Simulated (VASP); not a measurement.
# YHg2 (P6/mmm) in VASP: single point with PBEsol

Aim: the single point of YHg2 with PBEsol.

Everything below comes from runs of VASP 6.6.1. Logs are shortened: lines on timing, memory, paths and dates and some standing lists are left out, and cuts for length are marked.

## (1) The cell of the first run

The structure is hexagonal, space group P6/mmm (No. 191). Conventional cell: a = 4.771 Å, b = 4.771 Å, c = 3.536 Å, α = 90.00°, β = 90.00°, γ = 120.00°. Y (site symmetry 6/mmm) has 12 Hg at 3.27 Å and 2 Y at 3.54 Å within 4.3 Å. Hg (site symmetry -6m2) has 5 Hg at 2.75 to 3.54 Å and 6 Y at 3.27 Å within 3.6 Å.

## (2) Single point, PBEsol

File INCAR:

```
SYSTEM = YHg2
PREC = Accurate
ENCUT = 500
EDIFF = 1E-6
ISMEAR = 0
SIGMA = 0.05
LREAL = .False.
LASPH = .True.
NELM = 120
ALGO = Normal
ISIF = 2
LWAVE = .False.
LCHARG = .False.
GGA = PS
NBANDS = 24
GGA_COMPAT = .False.
```

File KPOINTS:

```
Automatic mesh
0
Gamma
  9 9 10
  0 0 0
```

File POSCAR:

```
YHg2
1.0
    4.7710000000      0.0000000000      0.0000000000
   -2.3855000000      4.1318072015      0.0000000000
    0.0000000000      0.0000000000      3.5360000000
Y Hg
1 2
Direct
    0.0000000000      0.0000000000      0.0000000000
    0.3333333333      0.6666666667      0.5000000000
    0.6666666667      0.3333333333      0.5000000000
```

Potentials or basis: VASP PAW PBE potentials, release 64 (Y_sv, Hg).

Command:

```
cat potpaw_PBE.64/Y_sv/POTCAR potpaw_PBE.64/Hg/POTCAR > POTCAR
mpirun -np 1 vasp_std > vasp.out
```

OUTCAR:

```text
SYSTEM = YHg2
   PREC = Accurate
   ENCUT = 500
   EDIFF = 1E-6
   ISMEAR = 0
   LREAL = .False.
   LASPH = .True.
   NELM = 120
   ISIF = 2
   GGA = PS

 ion  position               nearest neighbor table
   1  0.000  0.000  0.000-   2 3.27   3 3.27   2 3.27   3 3.27   3 3.27   3 3.27   2 3.27   2 3.27
                             3 3.27   3 3.27   2 3.27   2 3.27
   2  0.333  0.667  0.500-   3 2.75   3 2.75   3 2.75   1 3.27   1 3.27   1 3.27   1 3.27   1 3.27
                             1 3.27
   3  0.667  0.333  0.500-   2 2.75   2 2.75   2 2.75   1 3.27   1 3.27   1 3.27   1 3.27   1 3.27
                             1 3.27

  LATTYP: Found a hexagonal cell.
 ALAT       =     4.7710000000
 C/A-ratio  =     0.7411444142

  Lattice vectors:

 A1 = (   4.7710000000,   0.0000000000,   0.0000000000)
 A2 = (  -2.3855000000,   4.1318072015,   0.0000000000)
 A3 = (   0.0000000000,   0.0000000000,   3.5360000000)

Analysis of symmetry for initial positions (statically):
=====================================================================
 Subroutine PRICEL returns:
 Original cell was already a primitive cell.

 Routine SETGRP: Setting up the symmetry group for a
 hexagonal supercell.

 Subroutine GETGRP returns: Found 24 space group operations
 (whereof 24 operations were pure point group operations)
 out of a pool of 24 trial point group operations.

The static configuration has the point symmetry D_6h.

Analysis of symmetry for dynamics (positions and initial velocities):
=====================================================================
 Subroutine PRICEL returns:
 Original cell was already a primitive cell.

 Routine SETGRP: Setting up the symmetry group for a
 hexagonal supercell.

 Subroutine GETGRP returns: Found 24 space group operations
 (whereof 24 operations were pure point group operations)
 out of a pool of 24 trial point group operations.

The dynamic configuration has the point symmetry D_6h.

 Subroutine INISYM returns: Found 24 space group operations
 (whereof 24 operations are pure point group operations),
 and found     1 'primitive' translations

----------------------------------------------------------------------------------------

                                     Primitive cell

  volume of cell :      69.7046

  direct lattice vectors                    reciprocal lattice vectors
     4.771000000  0.000000000  0.000000000     0.209599665  0.121012423  0.000000000
    -2.385500000  4.131807202  0.000000000     0.000000000  0.242024846  0.000000000
[... 82 lines left out ...]
   LNONCOLLINEAR =      F non collinear calculations
   LSORBIT =      F    spin-orbit coupling
   LASPH  =      T    aspherical Exc in radial PAW
   ENCUT  =  500.0 eV  36.75 Ry    6.06 a.u.   8.70  8.70  6.45*2*pi/ulx,y,z
   NELM   =    120;   NELMIN=  2; NELMDL= -5     # of ELM steps
   EDIFF  = 0.1E-05   stopping-criterion for ELM
   LREAL  =      F    real-space projection
   EDIFFG = 0.1E-04   stopping-criterion for IOM
   NSW    =      0    number of steps for IOM
   IBRION =     -1    ionic relax: 0-MD 1-quasi-New 2-CG
   NFREE  =      0    steps in history (QN), initial steepest desc. (CG)
   ISIF   =      2    stress and relaxation
   ISYM   =      2    0-nonsym 1-usesym 2-fastsym
   POTIM  = 0.5000    time-step for ionic-motion
   TEBEG  =    0.0;   TEEND  =   0.0 temperature during run
   PSTRESS=    0.0 pullay stress
   NELECT =      35.0000    total number of electrons
   NUPDOWN=      -1.0000    fix difference up-down
   EMIN   =  10.00;   EMAX   =-10.00  energy-range for DOS
   EFERMI =   0.00;   METHOD = LEGACY
   ISMEAR =     0;   SIGMA  =   0.05  broadening in eV -4-tet -1-fermi 0-gaus
   EFERMI_NEDOS =   21; number of points for ismear=-14 and -15
   IALGO  =     38    algorithm
   IMIX   =      4    mixing-type and parameters
     AMIX     =   0.40;   BMIX     =  1.00
     AMIX_MAG =   1.60;   BMIX_MAG =  1.00
  volume/ion in A,a.u.               =      23.23       156.80
  Fermi-wavevector in a.u.,A,eV,Ry     =   1.301199  2.458909 23.036268  1.693118
  Thomas-Fermi vector in A             =   2.432348
   LORBIT       =      0    0 simple, 1 ext, 2 COOP (PROOUT), +10 PAW based schemes
   GGA     = PS    functional components
   LHFCALC =     F    Hartree Fock is set to
   AEXX    =    0.0000 exact exchange contribution
   IVDW    =     0    specifies the selected vdW correction
   LEPSILON=     F    determine dielectric tensor
   LRPA    =     F    only Hartree local field effects (RPA)
 non-spin polarized calculation
 Gauss-broadening in eV      SIGMA  =   0.05
  energy-cutoff  :      500.00
  volume of cell :       69.70
 maximum number of plane-waves:      1791
 NGX is ok and might be reduce to    36
   NGX = 17   NGY = 17   NGZ = 13

 number of electron      35.0000008 magnetization

 Free energy of the ion-electron system (eV)
  ---------------------------------------------------
  ext. energy  EPLUGINS =         0.00000000
  ---------------------------------------------------
  free energy    TOTEN  =        -9.55093147 eV

  energy without entropy =       -9.54903475  energy(sigma->0) =       -9.54998311

 E-fermi :   4.0295     XC(G=0): -11.0938

 val. band max:        3.9839782552   @ k =   0.1111   0.1111   0.0000
 cond. band min:       4.0312803699   @ k =   0.2222   0.2222   0.3000
 fundamental gap:      0.0473021147
 Fermi energy:         4.0295465276

 k-point     1 :       0.0000    0.0000    0.0000
  band No.  band energies     occupation
      1     -39.1773      2.00000
      2     -19.1868      2.00000
      3     -19.1868      2.00000
      4     -19.0076      2.00000
      5      -5.3512      2.00000
      6      -4.1520      2.00000
[... 637 lines left out ...]
     23      11.2750      0.00000
     24      11.2750      0.00000

 [... further k-points ...]
[... 5 lines left out ...]
  --------------------------------------------------------------------------------------
  -------------------------------------------------------------------------------------
  Total        0.9638809      0.9638809     -0.9178281      0.0000000     -0.0000000      0.0000000
  in kB       22.1550242     22.1550242    -21.0964902      0.0000000     -0.0000000      0.0000000
  external PRESSURE =       7.7378527 kB  Pullay stress =       0.0000000 kB

 VOLUME and BASIS-vectors are now :
 -----------------------------------------------------------------------------
  energy-cutoff  :      500.00
  volume of cell :       69.70
      direct lattice vectors                 reciprocal lattice vectors
     4.771000000  0.000000000  0.000000000     0.209599665  0.121012423  0.000000000
    -2.385500000  4.131807202  0.000000000     0.000000000  0.242024846  0.000000000
     0.000000000  0.000000000  3.536000000     0.000000000  0.000000000  0.282805430

 POSITION                                       TOTAL-FORCE (eV/Angst)
 -----------------------------------------------------------------------------------
      0.00000      0.00000      0.00000         0.000000      0.000000      0.000000
     -0.00000      2.75454      1.76800        -0.000000     -0.000000     -0.000000
      2.38550      1.37727      1.76800         0.000000      0.000000      0.000000
 -----------------------------------------------------------------------------------
    total drift:                                0.000000     -0.000000     -0.000000

  FREE ENERGIE OF THE ION-ELECTRON SYSTEM (eV)
  ---------------------------------------------------
  free  energy   TOTEN  =        -9.5509314653 eV

  energy  without entropy=       -9.5490347538  energy(sigma->0) =       -9.54998311
```

OSZICAR:

```text
N       E                     dE             d eps       ncg     rms          rms(c)
DAV:   1     0.238520443742E+03    0.23852E+03   -0.17426E+04  3456   0.138E+03
DAV:   2    -0.209883226974E+01   -0.24062E+03   -0.23103E+03  3808   0.358E+02
DAV:   3    -0.101220118896E+02   -0.80232E+01   -0.79556E+01  4856   0.625E+01
DAV:   4    -0.102543961055E+02   -0.13238E+00   -0.13227E+00  4160   0.638E+00
DAV:   5    -0.102562276891E+02   -0.18316E-02   -0.18315E-02  4464   0.649E-01    0.279E+01
DAV:   6    -0.966234401738E+01    0.59388E+00   -0.12357E+00  3848   0.100E+01    0.169E+01
DAV:   7    -0.955686448150E+01    0.10548E+00   -0.54576E-01  4176   0.450E+00    0.394E+00
DAV:   8    -0.955261097964E+01    0.42535E-02   -0.37839E-02  4160   0.139E+00    0.526E-01
DAV:   9    -0.955090971623E+01    0.17013E-02   -0.83991E-03  3904   0.572E-01    0.142E-01
DAV:  10    -0.955092777853E+01   -0.18062E-04   -0.53390E-04  4304   0.113E-01    0.239E-02
DAV:  11    -0.955092990056E+01   -0.21220E-05   -0.12212E-05  4184   0.238E-02    0.970E-03
DAV:  12    -0.955093127242E+01   -0.13719E-05   -0.15979E-06  2888   0.107E-02    0.188E-03
DAV:  13    -0.955093146530E+01   -0.19288E-06   -0.14531E-07  1888   0.279E-03
   1 F= -.95509315E+01 E0= -.95499831E+01  d E =-.189671E-02
```

Run time: 1.8 min. Hardware: 1 thread of Intel Xeon 8481C, shared host; peak memory 0.27 GiB.

Results:

```yaml
Free_energy: -9.5509 eV
Pressure: 0.8 GPa
Band_gap_on_the_k_mesh: zero (an odd number of electrons rules out a gap without spin polarisation)
```

Caveat: the PAW data sets were made with another functional, which shifts forces and pressure a little; spin-orbit coupling is left out, which moves the levels of the heavy elements.

The gap in the log of VASP goes by the Fermi energy; the results here count the filled bands.